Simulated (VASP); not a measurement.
# Zr2Au (I4/mmm) in VASP: further runs, part 2 of 2

VASP 6.6.1.

### Step 3. Single point, r2SCAN

This run uses another cell than the first one, of 19.87 Å³/atom.

POSCAR

```
Zr2Au
1.0
   -1.6130466600      1.6130466600      5.7288262600
    1.6130466600     -1.6130466600      5.7288262600
    1.6130466600      1.6130466600     -5.7288262600
Zr Au
2 1
Direct
    0.3400337617      0.3400337617      0.0000000000
    0.6599662383      0.6599662383      0.0000000000
    0.0000000000      0.0000000000      0.0000000000
```

INCAR.step1

```
SYSTEM = Zr2Au
PREC = Accurate ; ENCUT = 520
ISMEAR = -1 ; SIGMA = 0.1
LREAL = .False. ; LASPH = .True.
NELM = 100 ; NBANDS = 24
GGA = PE ; ALGO = Normal
EDIFF = 1E-4 ; LWAVE = .True.
LCHARG = .False.
```

INCAR.step2

```
SYSTEM = Zr2Au
PREC = Accurate ; ENCUT = 520
EDIFF = 1E-7 ; ISMEAR = -1
SIGMA = 0.1 ; LREAL = .False.
LASPH = .True. ; NELM = 100
ALGO = Normal ; ISIF = 2
LWAVE = .False. ; LCHARG = .False.
METAGGA = R2SCAN ; LMIXTAU = .True.
NBANDS = 24 ; ISTART = 1
```

KPOINTS

```
regular mesh
0
Gamma
  13 13 13
  0 0 0
```

Potentials or basis: VASP PAW PBE potentials, release 64 (Zr_sv, Au).

On the command line:

```sh
cat potpaw_PBE.64/Zr_sv/POTCAR potpaw_PBE.64/Au/POTCAR > POTCAR
cp INCAR.step1 INCAR
mpirun -np 1 vasp_std > vasp.out
cp INCAR.step2 INCAR
mpirun -np 1 vasp_std > vasp.out
```

OUTCAR:

```text
SYSTEM = Zr2Au
   PREC = Accurate
   ENCUT = 520
   EDIFF = 1E-7
   ISMEAR = -1
   LREAL = .False.
   LASPH = .True.
   NELM = 100
   ISIF = 2
   METAGGA = R2SCAN
   ISTART = 1

 ion  position               nearest neighbor table
   1  0.340  0.340  0.000-   3 2.93   3 2.93   3 2.93   3 2.93   2 3.08   2 3.08   2 3.08   2 3.08
                             2 3.67
   2  0.660  0.660  0.000-   3 2.93   3 2.93   3 2.93   3 2.93   1 3.08   1 3.08   1 3.08   1 3.08
                             1 3.67
   3  0.000  0.000  0.000-   2 2.93   2 2.93   2 2.93   1 2.93   2 2.93   1 2.93   1 2.93   1 2.93

  LATTYP: Found a body centered tetragonal cell.
 ALAT       =     3.2260933200
 C/A-ratio  =     3.5515564441

  Lattice vectors:

 A1 = (  -1.6130466600,   1.6130466600,   5.7288262600)
 A2 = (   1.6130466600,  -1.6130466600,   5.7288262600)
 A3 = (   1.6130466600,   1.6130466600,  -5.7288262600)

Analysis of symmetry for initial positions (statically):
=====================================================================
 Subroutine PRICEL returns:
 Original cell was already a primitive cell.

 Routine SETGRP: Setting up the symmetry group for a
 body centered tetragonal supercell.

 Subroutine GETGRP returns: Found 16 space group operations
 (whereof 16 operations were pure point group operations)
 out of a pool of 16 trial point group operations.

The static configuration has the point symmetry D_4h.

Analysis of symmetry for dynamics (positions and initial velocities):
=====================================================================
 Subroutine PRICEL returns:
 Original cell was already a primitive cell.

 Routine SETGRP: Setting up the symmetry group for a
 body centered tetragonal supercell.

 Subroutine GETGRP returns: Found 16 space group operations
 (whereof 16 operations were pure point group operations)
 out of a pool of 16 trial point group operations.

The dynamic configuration has the point symmetry D_4h.

 Subroutine INISYM returns: Found 16 space group operations
 (whereof 16 operations are pure point group operations),
 and found     1 'primitive' translations

----------------------------------------------------------------------------------------

                                     Primitive cell

  volume of cell :      59.6238

  direct lattice vectors                    reciprocal lattice vectors
    -1.613046660  1.613046660  5.728826260     0.000000000  0.309972434  0.087277913
     1.613046660 -1.613046660  5.728826260     0.309972434  0.000000000  0.087277913
     1.613046660  1.613046660 -5.728826260     0.309972434  0.309972434  0.000000000

  length of vectors
     6.166302731  6.166302731  6.166302731     0.322025378  0.322025378  0.438367221

  position of ions in fractional coordinates (direct lattice)
     0.340033762  0.340033762  0.000000000
     0.659966238  0.659966238  0.000000000
     0.000000000  0.000000000  0.000000000

  ion indices of the primitive-cell ions
   primitive index   ion index
                 1           1
                 2           2
                 3           3

----------------------------------------------------------------------------------------

 KPOINTS: regular mesh

Automatic generation of k-mesh.
 Grid dimensions read from file:
 generate k-points for:   13   13   13

 Generating k-lattice:

  Cartesian coordinates                     Fractional coordinates (reciprocal lattice)
     0.000000000  0.023844033  0.006713686     0.076923077  0.000000000 -0.000000000
     0.023844033  0.000000000  0.006713686     0.000000000  0.076923077 -0.000000000
     0.023844033  0.023844033  0.000000000     0.000000000  0.000000000  0.076923077

  Length of vectors
     0.024771183  0.024771183  0.033720555

  Shift w.r.t. Gamma in fractional coordinates (k-lattice)
     0.000000000  0.000000000  0.000000000

 Subroutine IBZKPT returns following result:
 ===========================================

 Found    196 irreducible k-points:

 Following reciprocal coordinates:
            Coordinates               Weight
  0.000000  0.000000  0.000000      1.000000
  0.076923  0.000000  0.000000      8.000000
  0.153846  0.000000 -0.000000      8.000000
  0.230769  0.000000  0.000000      8.000000
  0.307692  0.000000 -0.000000      8.000000
  0.384615  0.000000  0.000000      8.000000
[... 16 lines left out ...]
  0.384615  0.153846  0.000000     16.000000
  0.461538  0.153846  0.000000     16.000000
 [... further k-points ...]
   k-points           NKPTS =    196   k-points in BZ     NKDIM =    196   number of bands    NBANDS=     24
   number of dos      NEDOS =    301   number of ions     NIONS =      3
   total plane-waves  NPLWV = 110592
   dimension x,y,z NGX =    48 NGY =   48 NGZ =   48
   dimension x,y,z NGXF=    96 NGYF=   96 NGZF=   96
   ions per type =               2   1
   NGX,Y,Z   is equivalent  to a cutoff of  12.94, 12.94, 12.94 a.u.
   NGXF,Y,Z  is equivalent  to a cutoff of  25.88, 25.88, 25.88 a.u.
 SYSTEM =  Zr2Au
   PREC   = accura    normal or accurate (medium, high low for compatibility)
   ISTART =      1    job   : 0-new  1-cont  2-samecut
   ICHARG =      0    charge: 1-file 2-atom 10-const
   ISPIN  =      1    spin polarized calculation?
   LNONCOLLINEAR =      F non collinear calculations
   LSORBIT =      F    spin-orbit coupling
   LASPH  =      T    aspherical Exc in radial PAW
   ENCUT  =  520.0 eV  38.22 Ry    6.18 a.u.  11.47 11.47 11.47*2*pi/ulx,y,z
   NELM   =    100;   NELMIN=  2; NELMDL=  0     # of ELM steps
   EDIFF  = 0.1E-06   stopping-criterion for ELM
   LREAL  =      F    real-space projection
   EDIFFG = 0.1E-05   stopping-criterion for IOM
   NSW    =      0    number of steps for IOM
   IBRION =     -1    ionic relax: 0-MD 1-quasi-New 2-CG
   NFREE  =      0    steps in history (QN), initial steepest desc. (CG)
   ISIF   =      2    stress and relaxation
   ISYM   =      2    0-nonsym 1-usesym 2-fastsym
   POTIM  = 0.5000    time-step for ionic-motion
   TEBEG  =    0.0;   TEEND  =   0.0 temperature during run
   PSTRESS=    0.0 pullay stress
   NELECT =      35.0000    total number of electrons
   NUPDOWN=      -1.0000    fix difference up-down
   EMIN   =  10.00;   EMAX   =-10.00  energy-range for DOS
   EFERMI =   0.00;   METHOD = LEGACY
   ISMEAR =    -1;   SIGMA  =   0.10  broadening in eV -4-tet -1-fermi 0-gaus
   EFERMI_NEDOS =   21; number of points for ismear=-14 and -15
   IALGO  =     38    algorithm
   IMIX   =      4    mixing-type and parameters
     AMIX     =   0.40;   BMIX     =  1.00
     AMIX_MAG =   1.60;   BMIX_MAG =  1.00
  volume/ion in A,a.u.               =      19.87       134.12
  Fermi-wavevector in a.u.,A,eV,Ry     =   1.370748  2.590338 25.564675  1.878951
  Thomas-Fermi vector in A             =   2.496507
   LORBIT       =      0    0 simple, 1 ext, 2 COOP (PROOUT), +10 PAW based schemes
   METAGGA = R2SCAN    functional components
   LHFCALC =     F    Hartree Fock is set to
   AEXX    =    0.0000 exact exchange contribution
   IVDW    =     0    specifies the selected vdW correction
   LEPSILON=     F    determine dielectric tensor
   LRPA    =     F    only Hartree local field effects (RPA)
 non-spin polarized calculation
  energy-cutoff  :      520.00
  volume of cell :       59.62
 maximum number of plane-waves:      1629
 NGX is ok and might be reduce to    48
   NGX = 23   NGY = 23   NGZ = 23

 number of electron      35.0000001 magnetization

 Free energy of the ion-electron system (eV)
  ---------------------------------------------------
  ext. energy  EPLUGINS =         0.00000000
  ---------------------------------------------------
  free energy    TOTEN  =       -97.41783179 eV

  energy without entropy =      -97.37002252  energy(sigma->0) =      -97.39392715

 E-fermi :  10.1752     XC(G=0): -12.7929

 val. band max:       10.1657186604   @ k =  -0.1538   0.4615   0.0769
 cond. band min:      10.1756812809   @ k =   0.3077   0.0769   0.0769
 fundamental gap:      0.0099626205
 Fermi energy:        10.1751680241

 k-point     1 :       0.0000    0.0000    0.0000
  band No.  band energies     occupation
      1     -40.5077      2.00000
      2     -40.3426      2.00000
      3     -18.1597      2.00000
      4     -17.6760      2.00000
      5     -17.6760      2.00000
      6     -17.4831      2.00000
[... 637 lines left out ...]
     23      14.2695      0.00000
     24      15.4953      0.00000

 [... further k-points ...]

------------------------ aborting loop because EDIFF is reached ----------------------------------------

  FORCE on cell =-STRESS in cart. coord.  units (eV):
  Direction    XX          YY          ZZ          XY          YZ          ZX
  --------------------------------------------------------------------------------------
  -------------------------------------------------------------------------------------
  Total        3.3006038      3.3006038      3.3375601      0.0000000      0.0000000      0.0000000
  in kB       88.6920055     88.6920055     89.6850744      0.0000000      0.0000000      0.0000000
  external PRESSURE =      89.0230285 kB  Pullay stress =       0.0000000 kB

 VOLUME and BASIS-vectors are now :
 -----------------------------------------------------------------------------
  energy-cutoff  :      520.00
  volume of cell :       59.62
      direct lattice vectors                 reciprocal lattice vectors
    -1.613046660  1.613046660  5.728826260     0.000000000  0.309972434  0.087277913
     1.613046660 -1.613046660  5.728826260     0.309972434  0.000000000  0.087277913
     1.613046660  1.613046660 -5.728826260     0.309972434  0.309972434  0.000000000

 POSITION                                       TOTAL-FORCE (eV/Angst)
 -----------------------------------------------------------------------------------
      0.00000      0.00000      3.89599         0.000000      0.000000      0.000812
      0.00000      0.00000      7.56166        -0.000000     -0.000000     -0.000812
      0.00000      0.00000      0.00000        -0.000000     -0.000000      0.000000
 -----------------------------------------------------------------------------------
    total drift:                               -0.000000      0.000000     -0.000000

  FREE ENERGIE OF THE ION-ELECTRON SYSTEM (eV)
  ---------------------------------------------------
  free  energy   TOTEN  =       -97.4178317884 eV

  energy  without entropy=      -97.3700225209  energy(sigma->0) =      -97.39392715
```

Wall time 24 min (1 thread of Intel Xeon 6975P-C (Granite Rapids), shared host); peak memory 0.54 GiB.

What came out:

| Item | Value |
| --- | --- |
| Free energy | -97.4178 eV |
| Pressure | 8.9 GPa |
| Band gap on the k mesh | zero (an odd number of electrons rules out a gap without spin polarisation) |

Caveat: the cell stands under pressure; the PAW data sets were made with another functional, which shifts forces and pressure a little; spin-orbit coupling is left out, which moves the levels of the heavy elements.

The gap in the log of VASP goes by the Fermi energy; the results here count the filled bands.